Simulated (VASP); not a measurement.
# SrCd (Pm-3m) in VASP: further runs, part 2 of 2

VASP 6.6.1.

## 3. Relaxation of the atoms, r2SCAN

This run uses another cell than the first one, of 30.91 Å³/atom.

File POSCAR:

```
SrCd
1.0
    3.9541260700      0.0000000000      0.0000000000
    0.0000000000      3.9541260700      0.0000000000
    0.0000000000      0.0000000000      3.9541260700
Sr Cd
1 1
Direct
    0.5000000000      0.5000000000      0.5000000000
    0.0000000000      0.0000000000      0.0000000000
```

File INCAR.step1:

```
SYSTEM = SrCd
ALGO     = Normal         ! electronic algorithm
EDIFF    = 1E-4           ! SCF threshold, eV
ENCUT    = 520            ! plane-wave cutoff, eV
GGA      = PE             ! functional
ISMEAR   = -1             ! smearing method
LASPH    = .TRUE.         ! aspherical terms in the spheres
LCHARG   = .FALSE.        ! write CHGCAR
LREAL    = .FALSE.        ! projectors in reciprocal space
LWAVE    = .TRUE.         ! write WAVECAR
NELM     = 60             ! most SCF steps
PREC     = Accurate       ! precision mode
SIGMA    = 0.1            ! smearing width, eV
```

File INCAR.step2:

```
SYSTEM = SrCd
ALGO     = Normal         ! electronic algorithm
EDIFF    = 1E-6           ! SCF threshold, eV
EDIFFG   = -0.01          ! ionic threshold
ENCUT    = 520            ! plane-wave cutoff, eV
IBRION   = 2              ! ionic algorithm
ISIF     = 2              ! what is computed and relaxed
ISMEAR   = -1             ! smearing method
ISTART   = 1            
LASPH    = .TRUE.         ! aspherical terms in the spheres
LCHARG   = .FALSE.        ! write CHGCAR
LMIXTAU  = .TRUE.       
LREAL    = .FALSE.        ! projectors in reciprocal space
LWAVE    = .FALSE.        ! write WAVECAR
METAGGA  = R2SCAN         ! meta-GGA
NELM     = 60             ! most SCF steps
NSW      = 50             ! ionic steps
PREC     = Accurate       ! precision mode
SIGMA    = 0.1            ! smearing width, eV
```

File KPOINTS:

```
k-points
0
G
  8 8 8
  0 0 0
```

Potentials or basis: VASP PAW PBE potentials, release 64 (Sr_sv, Cd).

Launch:

```bash
> cat potpaw_PBE.64/Sr_sv/POTCAR potpaw_PBE.64/Cd/POTCAR > POTCAR
> cp INCAR.step1 INCAR
> mpirun -np 1 vasp_std > vasp.out
> cp INCAR.step2 INCAR
> mpirun -np 1 vasp_std > vasp.out
```

OUTCAR:

```text
SYSTEM = SrCd
   EDIFF = 1E-6
   EDIFFG = -0.01
   ENCUT = 520
   IBRION = 2
   ISIF = 2
   ISMEAR = -1
   ISTART = 1
   LASPH = .TRUE.
   LREAL = .FALSE.
   METAGGA = R2SCAN
   NELM = 60
   NSW = 50
   PREC = Accurate

 ion  position               nearest neighbor table
   1  0.500  0.500  0.500-   2 3.42   2 3.42   2 3.42   2 3.42   2 3.42   2 3.42   2 3.42   2 3.42

   2  0.000  0.000  0.000-   1 3.42   1 3.42   1 3.42   1 3.42   1 3.42   1 3.42   1 3.42   1 3.42

  LATTYP: Found a simple cubic cell.
 ALAT       =     3.9541260700

  Lattice vectors:

 A1 = (   3.9541260700,   0.0000000000,   0.0000000000)
 A2 = (   0.0000000000,   3.9541260700,   0.0000000000)
 A3 = (   0.0000000000,   0.0000000000,   3.9541260700)

Analysis of symmetry for initial positions (statically):
=====================================================================
 Subroutine PRICEL returns:
 Original cell was already a primitive cell.

 Routine SETGRP: Setting up the symmetry group for a
 simple cubic supercell.

 Subroutine GETGRP returns: Found 48 space group operations
[... 181 lines left out ...]
      7      -6.4548      2.00000
      8      -6.4548      2.00000
      9      -6.4548      2.00000
     10      -3.7484      2.00000
     11       4.0724      0.00000
     12       4.0724      0.00000
     13       6.8420      0.00000
     14       6.8420      0.00000
[... 401 lines left out ...]
      2     -16.2250      2.00000
      3     -16.1858      2.00000
      4     -16.0056      2.00000
      5      -6.6047      2.00000
      6      -6.5282      2.00000
      7      -6.5227      2.00000
      8      -6.5102      2.00000
      9      -6.3278      2.00000
     10      -0.8506      2.00000
     11       1.7852      1.99835
     12       2.5936      0.54453
     13       4.7293      0.00000
     14       6.2286      0.00000
     15       6.7815      0.00000

 [... further k-points ...]

------------------------ aborting loop because EDIFF is reached ----------------------------------------

  FORCE on cell =-STRESS in cart. coord.  units (eV):
  Direction    XX          YY          ZZ          XY          YZ          ZX
  --------------------------------------------------------------------------------------
  -------------------------------------------------------------------------------------
  Total        0.7766175      0.7766175      0.7766175      0.0000000      0.0000000     -0.0000000
  in kB       20.1264054     20.1264054     20.1264054      0.0000000      0.0000000     -0.0000000
  external PRESSURE =      20.1264054 kB  Pullay stress =       0.0000000 kB

 VOLUME and BASIS-vectors are now :
 -----------------------------------------------------------------------------
  energy-cutoff  :      520.00
  volume of cell :       61.82
      direct lattice vectors                 reciprocal lattice vectors
     3.954126070  0.000000000  0.000000000     0.252900384  0.000000000  0.000000000
     0.000000000  3.954126070  0.000000000     0.000000000  0.252900384  0.000000000
     0.000000000  0.000000000  3.954126070     0.000000000  0.000000000  0.252900384

 POSITION                                       TOTAL-FORCE (eV/Angst)
 -----------------------------------------------------------------------------------
      1.97706      1.97706      1.97706         0.000000      0.000000      0.000000
      0.00000      0.00000      0.00000         0.000000      0.000000      0.000000
 -----------------------------------------------------------------------------------
    total drift:                                0.000000      0.000000     -0.000000

  FREE ENERGIE OF THE ION-ELECTRON SYSTEM (eV)
  ---------------------------------------------------
  free  energy   TOTEN  =       -35.8950963224 eV

  energy  without entropy=      -35.8522398426  energy(sigma->0) =      -35.87366808

 reached required accuracy - stopping structural energy minimisation
```

OUTCAR.step1:

```text
SYSTEM = SrCd
   EDIFF = 1E-4
   ENCUT = 520
   GGA = PE
   ISMEAR = -1
   LASPH = .TRUE.
   LREAL = .FALSE.
[... 653 lines left out ...]
      1.97706      1.97706      1.97706         0.000000      0.000000      0.000000
      0.00000      0.00000      0.00000         0.000000      0.000000      0.000000
 -----------------------------------------------------------------------------------
    total drift:                                0.000000      0.000000     -0.000000

  FREE ENERGIE OF THE ION-ELECTRON SYSTEM (eV)
  ---------------------------------------------------
  free  energy   TOTEN  =        -3.0331855211 eV

  energy  without entropy=       -2.9839834877  energy(sigma->0) =       -3.00858450
```

It took 2.6 min on 1 thread of Oxide Virtual Turin-like, shared host; peak memory 0.16 GiB.

What came out:

* Free energy: -35.8951 eV
* Pressure after relaxing: 2.0 GPa
* Band gap on the k mesh: zero (bands 11 and 12 overlap by 2.55 eV)

Final structure:
```
Sr Cd
1.0
     3.95413    0.00000    0.00000
     0.00000    3.95413    0.00000
     0.00000    0.00000    3.95413
Sr Cd
1 1
Direct
  0.50000 0.50000 0.50000
  0.00000 0.00000 0.00000
```

Caveat: the relaxation stopped at its first step, so nothing moved; the PAW data sets were made with another functional, which shifts forces and pressure a little.

## 4. Relaxation of the atoms, r2SCAN

This run uses another cell than the first one, of 31.57 Å³/atom.

File POSCAR:

```
SrCd
1.0
    3.9819729400      0.0000000000      0.0000000000
    0.0000000000      3.9819729400      0.0000000000
    0.0000000000      0.0000000000      3.9819729400
Sr Cd
1 1
Direct
    0.5000000000      0.5000000000      0.5000000000
    0.0000000000      0.0000000000      0.0000000000
```

File INCAR.step1:

```
PREC = Accurate ; ENCUT = 520
ISMEAR = -1 ; SIGMA = 0.1
LREAL = False ; LASPH = True
NELM = 60 ; GGA = PE
ALGO = Normal ; EDIFF = 1E-4
LWAVE = True ; LCHARG = False
```

File INCAR.step2:

```
PREC = Accurate ; ENCUT = 520
EDIFF = 1E-6 ; ISMEAR = -1
SIGMA = 0.1 ; LREAL = False
LASPH = True ; NELM = 60
ALGO = Normal ; ISIF = 2
LWAVE = False ; LCHARG = False
METAGGA = R2SCAN ; LMIXTAU = True
IBRION = 2 ; NSW = 50
EDIFFG = -0.01 ; ISTART = 1
```

File KPOINTS:

```
regular mesh
0
Gamma
  8 8 8
```

Launch:

```bash
> cat potpaw_PBE.64/Sr_sv/POTCAR potpaw_PBE.64/Cd/POTCAR > POTCAR
> cp INCAR.step1 INCAR
> mpirun -np 1 vasp_std > vasp.out
> cp INCAR.step2 INCAR
> mpirun -np 1 vasp_std > vasp.out
```

Run time: 3.6 min. Hardware: 1 thread of Oxide Virtual Turin-like, shared host; peak memory 0.16 GiB.

It converged, with:

- Free energy: -35.9087 eV
- Pressure after relaxing: 1.3 GPa
- Band gap on the k mesh: zero (bands 11 and 12 overlap by 2.50 eV)

Final structure:
```
Sr Cd
1.0
     3.98197    0.00000    0.00000
     0.00000    3.98197    0.00000
     0.00000    0.00000    3.98197
Sr Cd
1 1
Direct
  0.50000 0.50000 0.50000
  0.00000 0.00000 0.00000
```

Levels at points of the mesh, in eV from the Fermi level:
| k point | band 9 | band 10 | band 11 | band 12 | band 13 | band 14 |
| --- | --- | --- | --- | --- | --- | --- |
| (0.00, 0.00, 0.00) | -8.92 | -6.17 | 1.58 | 1.58 | 4.27 | 4.27 |
| (0.50, 0.00, 0.00) | -8.90 | -3.87 | -2.48 | 2.07 | 2.46 | 2.46 |
| (0.50, 0.50, 0.00) | -8.78 | -3.32 | -0.12 | -0.12 | 1.49 | 4.20 |
| (0.50, 0.50, 0.50) | -8.77 | -0.92 | -0.92 | -0.92 | -0.68 | 5.13 |

Caveat: the relaxation stopped at its first step, so nothing moved; the PAW data sets were made with another functional, which shifts forces and pressure a little.

## 5. Summary

| cell | gap on the mesh (eV) | pressure (GPa) |
| --- | --- | --- |
| atoms relaxed from a = 4.090 Å, 2 atoms | none | -0.9 |
| atoms relaxed from a = 3.954 Å, 2 atoms | none | 2.0 |
| atoms relaxed from a = 3.982 Å, 2 atoms | none | 1.3 |

Alike in all rows: task relaxation of the atoms; level r2SCAN; potentials or basis VASP PAW PBE potentials, release 64 (Sr_sv, Cd); no spin polarisation; k mesh 8 × 8 × 8; cutoff (eV) 520; smearing fermi-dirac 0.1 eV.

Caveats: the relaxation stopped at its first step, so nothing moved; the PAW data sets were made with another functional, which shifts forces and pressure a little.

Total energies depend on the potentials used, so only differences within one code and one set of settings carry meaning.
